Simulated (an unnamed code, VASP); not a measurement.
**Cross-check of Si7Se16 (V_Si) between VASP and the unnamed code**

One calculation is typed for both programs; each brings its own data sets. How far apart do they land? The cell is taken from a series of runs on this material, whose earlier steps may have relaxed, scaled, displaced or heated it; both programs get it as it stands.

Method: plane waves, with VASP 6.6.1 beside it; HSE06, in the unnamed code.

In doubt: a hybrid run on one k-point, which bears on gaps, levels and energies.

### Step 1. Set-up

The cell holds 23 atoms: 7 Si and 16 Se. Cell: a = 11.002 Å, b = 8.596 Å, c = 11.241 Å, α = 65.8°, β = 45.5°, γ = 68.7°. It derives from SiSe2 (SiSe2 (Ibam)). Nearest the centre at fractional (0.402, 0.401, 0.598): Se9 at 1.22 Å, Se16 at 1.80 Å, Si6 at 2.42 Å, Se14 at 2.90 Å, Si4 at 3.12 Å, Se21 at 3.26 Å, Se19 at 3.91 Å, Se23 at 4.12 Å. The cell carries charge −2.

As a file:

```xyz
23
Lattice="0.0000 9.3138 5.8558 6.2932 0.0000 5.8558 6.2932 9.3138 0.0000" Properties=species:S:1:pos:R:3 pbc="T T T"
Si    3.3080    4.6492    1.4895
Si    9.4220   13.8364    7.3420
Si    6.4554    9.4604   10.1844
Si    6.0924    9.8949    1.6432
Si    3.0587    4.6169    4.3985
Si    6.3007    8.7657    7.0550
Si    9.6521   13.8487   10.2756
Se    4.7037    5.5347    3.0663
Se    6.6110   10.3211    5.3151
Se   11.0438   14.7421    8.6850
Se    7.0891    1.8380    5.7601
Se    5.7886   17.3897    6.0430
Se    1.5701    3.9211    2.7917
Se    5.6874    6.8884    6.1734
Se    7.9355   13.0879    8.9406
Se    7.5192    9.1740    3.3908
Se   10.0406   12.2635    5.8171
Se    7.9730    8.5522    8.7366
Se    4.1430   12.3328    5.9655
Se    8.9583    6.1936    5.8212
Se   10.6350   10.8098    8.4090
Se    8.4915   15.3895    5.9369
Se    4.9077    9.9898    8.5261
```

### Step 2. The unnamed code: single point, HSE06

The unnamed code runs on its default PAW (the set named soft_2) files.

A single point takes one fixed geometry, so differences don't come from the geometry; what else differs is listed under the comparison.

File input.yaml:

```yaml
crystal:
  checkpoint: "../qm2.relax_smeared.run"
  host: checkpoint
total_charge: -2
basis:
  ecutwfc: 420
  xc_grid: 2
hamiltonian:
  xc: hse06
kpoints:
  mp_grid: { grid: [1, 1, 1] }
scf:
  occupations: { method: fermi_dirac, width: 0.01 }
  max_iter: 60
output:
  forces: true
  charged_corrections:
    epsilon: [4.23, 4.78, 6.73]
    static_epsilon: [4.53, 5.06, 10.02]
    defect_position: [0.401961, 0.401318, 0.598494]
  eigenvalues: true
  eigenstates: { localisation: true }
  populations: true
checkpoint:
  read: "../qm2.relax_smeared.run"
  write: "../qm2.hyb.run"
  compress: false
  write_wavefunctions: false
  write_every: 100000
```

Run with:

```bash
dft run input.yaml --threads 4 --pin off --max-ram 9420MiB --backend cpu --events-out ev --progress --plain --runs-dir out
```

Numbers of over 12 decimals in the logs are rounded to 6 here.

Output:

```text
Warning: checkpoint.read: hamiltonian.xc differs: saved pbesol, current hse06; the SCF iterates under this deck's functional from the saved state
crystal.checkpoint: the structure is that of <dir>, a `relax` run, at its step 25: its result, under pbesol at a charge of -2 e; 23 atoms read, 0 with a starting moment; this deck's functional is hse06; crystal.structure_sha256 for this input is
exact exchange: scf.exx.singularity resolves to wigner_seitz, which cuts the screened interaction at the faces of the exchange supercell's Wigner-Seitz cell, so that each pair interacts once, at the shortest of its separations (the periodic images that this leaves out come, for a point-like exchange hole, to about 0.023 eV on a filled level). The cut falls within the interaction's reach, and what an exchange supercel [...]
Engine: dft, aarch64-unknown-linux-gnu
Pseudopotentials: kind: paw
Pseudopotential: Si, paw, valence charge 4, recommended cutoff 420 eV (normal), Si.paw
Pseudopotential: Se, paw, valence charge 16, recommended cutoff 420 eV (normal), Se.paw
Functional definition: HSE06
  parameter a = 0.25
  parameter omega = 0.11/bohr
  exchange = pbe_x - a*pbe_x_sr(omega) + a*exact_x_sr(omega)
  correlation = pbe_c
Crystal: 23 atoms, lattice volume = 686.463 Å³
Basis set: ecut = 420 eV, 13429 PW (Γ), exchange–correlation on 150×120×160 points (8 copies of the dense FFT grid, shifted against one another)
Bands: 172, of which v1, the nominal top of the filled ones, is band 143 counted from 1 (142 counted from 0)
Symmetry: 1 space group operations
Space group: P1 (ITA 1), of the structure as read, at distance tolerance 8.8e-5 Å
k-points: 1
Non-local potential: Si, projectors of the file, l = 0: 2, l = 1: 2, l = 2: 2
Non-local potential: Se, projectors of the file, l = 0: 2, l = 1: 2, l = 2: 3, l = 3: 1
PAW form: soft (Blöchl's): semilocal exchange-correlation on the pseudo side does not see the compensation charge
PAW frozen core: Si, regenerated for the run's functional, and the local potential with it (the file was generated under x = pbe(κ = 0.804, μ = 0.219515), c = pbe(β = 0.066725))
PAW frozen core: Se, regenerated for the run's functional, and the local potential with it (the file was generated under x = pbe(κ = 0.804, μ = 0.219515), c = pbe(β = 0.066725))
PAW one-centre angular grid: Si, 110 points (default); XC on 64 Gauss nodes
PAW one-centre angular grid: Se, 590 points (default); XC on 64 Gauss nodes
Initial density: read from a saved state, or passed on in memory by an earlier SCF of this step, an earlier step, the calling program or the single point that the run made first
Initial wavefunctions: pseudopotential atomic-orbital guess
Functional: x = pbe(κ = 0.804, μ = 0.219515), c = pbe(β = 0.066725), warm-up for x = pbe(κ = 0.804, μ = 0.219515) + 0.25 (exact − pbe) at short range (hse, ω = 0.207870 Å⁻¹), c = pbe(β = 0.066725); HSE06 as pw.x's `hse` composes it (authors' and Libxc's form: `xc: wpbeh`)
iter 1 solved again at ethr=8.83e-6 eV; its pass at ethr=1.00e-1 eV (dr2=2.53e-2 eV) is discarded
SCF iter   1: F=—  HF=-91952.691024 eV  |F-HF|=—  |Δ(HF+E_count)|=         —  Δρ=1.32e-3  dr2=1.28e-2  ethr=8.83e-6  ⟨swp⟩=20.0  Hψ=1588  notcnv=2  reapply=1
preconditioner: auto → none  [insulator: Δε(μ)=1.552 eV  Ē_g=9.600 eV  σ=0.010 eV  W_gap=1.00  n_scr=142 (ndim 8)  ℏωp=15.9 eV  f_vac=0.180  D(μ)=0.00/eV (n_scr^D=0)]
SCF iter   2: F=—  HF=-91952.690571 eV  |F-HF|=—  |Δ(HF+E_count)|=   4.53e-4  Δρ=6.72e-4  dr2=2.95e-3  ethr=4.48e-6  ⟨swp⟩=6.0  Hψ=410  notcnv=0
SCF iter   3: F=—  HF=-91952.691317 eV  |F-HF|=—  |Δ(HF+E_count)|=   7.46e-4  Δρ=3.74e-4  dr2=2.86e-3  ethr=1.03e-6  ⟨swp⟩=5.0  Hψ=445  notcnv=0  defer=2
SCF iter   4: F=—  HF=-91952.690992 eV  |F-HF|=—  |Δ(HF+E_count)|=   3.25e-4  Δρ=1.43e-4  dr2=3.40e-4  ethr=9.99e-7  ⟨swp⟩=6.0  Hψ=416  notcnv=0
[...]
iter 7 solved again at ethr=2.82e-9 eV; its pass at ethr=9.69e-8 eV (dr2=8.06e-6 eV) is discarded
SCF iter   7: F=—  HF=-91980.391716 eV  |F-HF|=—  |Δ(HF+E_count)|=   5.84e-5  Δρ=2.42e-5  dr2=1.39e-4  ethr=2.82e-9  ⟨swp⟩=4.0  Hψ=725  notcnv=0
SCF iter   8: F=—  HF=-91980.392879 eV  |F-HF|=—  |Δ(HF+E_count)|=   1.16e-3  Δρ=8.63e-5  dr2=1.10e-4  ethr=2.82e-9  ⟨swp⟩=5.0  Hψ=648  notcnv=0
SCF iter   9: F=-91980.392850 eV  HF=-91980.392852 eV  |F-HF|=1.55e-6  |Δ(HF+E_count)|=   2.78e-5  Δρ=2.07e-5  dr2=5.07e-6  ethr=2.82e-9  ⟨swp⟩=4.0  Hψ=426  notcnv=0
SCF 2 stopped early in 9 iterations: F = -91980.392850 eV  dr2 = 5.07e-6
  Residual-converged pass: ⟨swp⟩=4.0  Hψ=490  notcnv=0  max |occ|·‖R‖ = 5.6e-6 eV (tolerance 6.7e-6 eV)  dr2=5.09e-6  dr2_onsite=3.05e-7  max |Δocc| = 0.0e0
hybrid outer 1: dexx = +7.536e-2 eV, tail = 5.44e-4 eV
Exchange kernel: α = 0.2500, screened, ω = 0.2079 Å⁻¹, Wigner–Seitz truncation, v(0) = 844.0003 eV·Å³, q-mesh 1×1×1, nearest image of the exchange supercell L = 8.60 Å, pair-density grid 40×30×40, without the augmentation charges, whose exchange is taken in its separable form (sized by the pseudopotential files, 54×54×72 at the most)
Frozen-core exchange: fock
SCF iter   1: F=—  HF=-91980.394867 eV  |F-HF|=—  |Δ(HF+E_count)|=         —  Δρ=4.23e-5  dr2=6.67e-6  ethr=9.50e-7  ⟨swp⟩=9.0  Hψ=392  notcnv=0
preconditioner: auto → none  [insulator: Δε(μ)=2.427 eV  Ē_g=11.037 eV  σ=0.010 eV  W_gap=1.00  n_scr=142 (ndim 8)  ℏωp=15.9 eV  f_vac=0.187  D(μ)=0.00/eV (n_scr^D=0)]
SCF iter   2: F=—  HF=-91980.394880 eV  |F-HF|=—  |Δ(HF+E_count)|=   1.28e-5  Δρ=1.95e-5  dr2=2.08e-6  ethr=2.09e-9  ⟨swp⟩=6.0  Hψ=602  notcnv=0
SCF iter   3: F=—  HF=-91980.394879 eV  |F-HF|=—  |Δ(HF+E_count)|=   6.12e-7  Δρ=7.54e-6  dr2=2.42e-7  ethr=6.13e-10  ⟨swp⟩=3.0  Hψ=396  notcnv=0
SCF iter   4: F=—  HF=-91980.394880 eV  |F-HF|=—  |Δ(HF+E_count)|=   6.98e-7  Δρ=3.04e-6  dr2=1.39e-7  ethr=6.73e-11  ⟨swp⟩=7.0  Hψ=516  notcnv=0
SCF iter   5: F=—  HF=-91980.394880 eV  |F-HF|=—  |Δ(HF+E_count)|=   3.41e-8  Δρ=1.12e-6  dr2=4.12e-8  ethr=4.77e-11  ⟨swp⟩=3.0  Hψ=377  notcnv=0
SCF iter   6: F=-91980.394880 eV  HF=-91980.394880 eV  |F-HF|=7.28e-10  |Δ(HF+E_count)|=   1.02e-8  Δρ=2.81e-7  dr2=1.88e-9  ethr=1.36e-11  ⟨swp⟩=3.0  Hψ=349  notcnv=0
SCF 3 converged in 6 iterations: F = -91980.394880 eV  dr2 = 1.88e-9
  Residual-converged pass: ⟨swp⟩=3.0  Hψ=420  notcnv=0  max |occ|·‖R‖ = 1.3e-6 eV (tolerance 1.5e-6 eV)  dr2=1.90e-9  dr2_onsite=1.14e-10  max |Δocc| = 0.0e0
hybrid outer 2: dexx = +6.070e-6 eV, tail = 1.87e-7 eV, Δε = 1.99e-3 eV (about 6.98e-5 eV left of the loop's levels), ΔF = 9.67e-3 eV/Å (tail 1.58e-3)
Exchange kernel: α = 0.2500, screened, ω = 0.2079 Å⁻¹, Wigner–Seitz truncation, v(0) = 844.0003 eV·Å³, q-mesh 1×1×1, nearest image of the exchange supercell L = 8.60 Å, pair-density grid 40×30×40, without the augmentation charges, whose exchange is taken in its separable form (sized by the pseudopotential files, 54×54×72 at the most)
Frozen-core exchange: fock
SCF iter   1: F=—  HF=-91980.394881 eV  |F-HF|=—  |Δ(HF+E_count)|=         —  Δρ=6.17e-7  dr2=3.62e-9  ethr=3.26e-10  ⟨swp⟩=11.0  Hψ=440  notcnv=0
SCF iter   2: F=-91980.394881 eV  HF=-91980.394881 eV  |F-HF|=3.20e-10  |Δ(HF+E_count)|=  1.75e-10  Δρ=3.36e-7  dr2=8.00e-10  ethr=5.50e-12 (applied; sched 1.19e-12)  ⟨swp⟩=4.0  Hψ=523  notcnv=0
SCF 4 converged in 2 iterations: F = -91980.394881 eV  dr2 = 8.00e-10
  Residual-converged pass: ⟨swp⟩=2.0  Hψ=211  notcnv=0  max |occ|·‖R‖ = 1.8e-6 eV (tolerance 2.4e-6 eV)  dr2=8.07e-10  dr2_onsite=3.61e-10  max |Δocc| = 0.0e0
hybrid outer 3: dexx = +1.353e-9 eV, tail = 2.34e-9 eV, Δε = 8.35e-5 eV (about 2.36e-5 eV left of the loop's levels), ΔF = 2.06e-4 eV/Å (tail 1.40e-4)
hybrid SCF converged: 3 outer / 17 inner (+5 warm-up), last move |dexx| = 1.35e-9 eV, tail = 2.34e-9 eV
Stability not checked: this state was not tested for a lower state beside it, because the functional holds exact exchange (a hybrid, or Hartree-Fock), whose exchange loop this test does not read (fock_operator; see scf.lower_state_search)
Free energy (F): -91980.394881 eV
Frozen-core exchange: fock
Harris-Foulkes:  -91980.394881 eV  (|F-HF|=3.20e-10)
Internal energy: -91980.394881 eV  (E = F + TS)
E sigma→0 (E₀):  -91980.394881 eV
Fermi energy:    5.302886 eV
--- Per-component energies (eV) ---
  E_band       = -7768.983734
  E_kinetic    = 2196.437607
  E_local      = -46936.008711  (includes V_loc(G=0)·N_el)
  E_nonlocal   = -9371.780842
  E_hartree    = 22784.693109
  E_xc         = -1669.576441
  E_vxc        = -1544.840307  (∫ρ·V_xc dr)
  E_exx        = -1135.184149  (= α·E_x^exact, valence–valence)
  E_paw        = -33429.365068  (= ΣΔE_a)
  E_vpaw       = 4588.201813  (= ΣTr[D̂ρ^β])
  E_aug_tail   = -0.009321  (compensation charges beyond the density's cutoff)
  E_ewald      = -24402.051574
  E_core_change = -17.549491  (= ΣΔE_core)
  E_smearing   = -0.000000  (= −TS)
  E_closure    = -0.000000  (closes the sum)
  E_deformation_potential = -20.611643  (in the stress; not in F)
  Σ components = -91980.394881   (vs F -91980.394881, Δ=0.00e0)
--- Forces (eV/Å), atoms counted from 1 ---
  atom   1  Si    -0.02644192     0.02844843    -0.03054131
  atom   2  Si    -0.02499301    -0.00088145     0.03982791
  atom   3  Si    -0.01090526    -0.03051290    -0.00542661
  atom   4  Si    -0.15399398     0.03980682     0.04424474
  atom   5  Si    -0.01016894     0.00431270     0.00142023
  atom   6  Si    -0.04058145    -0.10860175    -0.03657662
  atom   7  Si    -0.01908269     0.04191412    -0.00639023
  atom   8  Se    -0.29025901    -0.17134263    -0.03325013
  atom   9  Se     0.19136922    -0.23209867    -0.07038502
  atom  10  Se    -0.37003251    -0.20210228     0.15046976
  atom  11  Se    -0.09816291    -0.30185491     0.02385510
  atom  12  Se     0.02173745     0.28776171    -0.02673202
  atom  13  Se     0.35682729     0.12650671     0.07520352
  atom  14  Se     0.07903865     0.34049305     0.04346407
  atom  15  Se     0.30940191     0.18496104    -0.07235369
  atom  16  Se    -0.12537569     0.11321293     0.09915969
  atom  17  Se    -0.20006428     0.40022128    -0.11405155
  atom  18  Se    -0.26653642     0.09737320     0.00005964
  atom  19  Se    -0.14902906     0.40814043    -0.00686541
  atom  20  Se     0.15160503    -0.33693591    -0.02122930
  atom  21  Se     0.32157262    -0.22216976    -0.08361986
  atom  22  Se     0.13701740    -0.31791179    -0.03854577
  atom  23  Se     0.21706660    -0.14877125     0.06828560
  max |Σ_I F_I| component: 3.09e-5 eV/Å
--- Charged-cell corrections in eV (Makov–Payne, q = -2.000 e, ε = [4.230, 4.780, 6.730] of the electrons, [4.530, 5.060, 10.020] with the ions) ---
  F (periodic)     = -91980.394881  (uncorrected; the corrections below are reported, never added to it)
  E_corr1          = +1.803796  (monopole, q²α_M/2ε̄L, of the cell on which ε is isotropic)
  F Makov-Payne    = n/a  (the rows are of the electrons' constant alone; dft place-levels tells what screens the charge)
  no potential alignment in this run, which stands beside a crystal: run the host's input off dft write-host-input, and read the two finished runs by dft place-levels (neither reads a slab, a wire or a sheet, whose cell leaves a vacuum)
--- Band table (eV) ---
  k-point 0: bands = [... 139 lower, 3.6759, 3.8546, 3.9340, 4.0896, 6.5171, 6.5403, 7.0481, 7.1804, ... 25 higher]
--- Löwdin populations: 23 sites ---
  site symbol       q [e]
     0     Si      3.4065
     1     Si      3.3982
     2     Si      3.4180
     3     Si      3.4518
     4     Si      3.4418
     5     Si      3.4361
     6     Si      3.4436
     7     Se     16.2266
     8     Se     16.1370
     9     Se     16.1625
    10     Se     16.2969
    11     Se     16.2933
    12     Se     16.2362
    13     Se     16.5276
    14     Se     16.2440
    15     Se     16.1675
    16     Se     16.1669
    17     Se     16.2635
    18     Se     16.2211
    19     Se     16.2162
    20     Se     16.5147
    21     Se     16.2386
    22     Se     16.2906
  spilling = 0.006296 (of n_electrons = 286.000000)
```

Run time: 36 s. Hardware: 4 threads of Arm Neoverse V2, shared host; peak memory 1.2 GiB.

The column dr2 measures how far the density is from self-consistency, as an energy; F and HF (Harris–Foulkes) agree once it is small.

(Part 1 of 2 ends here.)

[Lines on the potential files, build, host, timing and source positions are cut from VASP's logs without a mark.]

[Logs are printed without paths, hosts, clocks, repeated set-up lines and the standing remarks that a program may print on its own settings, such as how far it seeks lower states.]

[Hosts, paths, dates, database ids (printed as entryN), source tags and the programs' standing remarks are cut or masked in the printed files.]

[VASP runs that did not converge can be left out without a line of their own.]
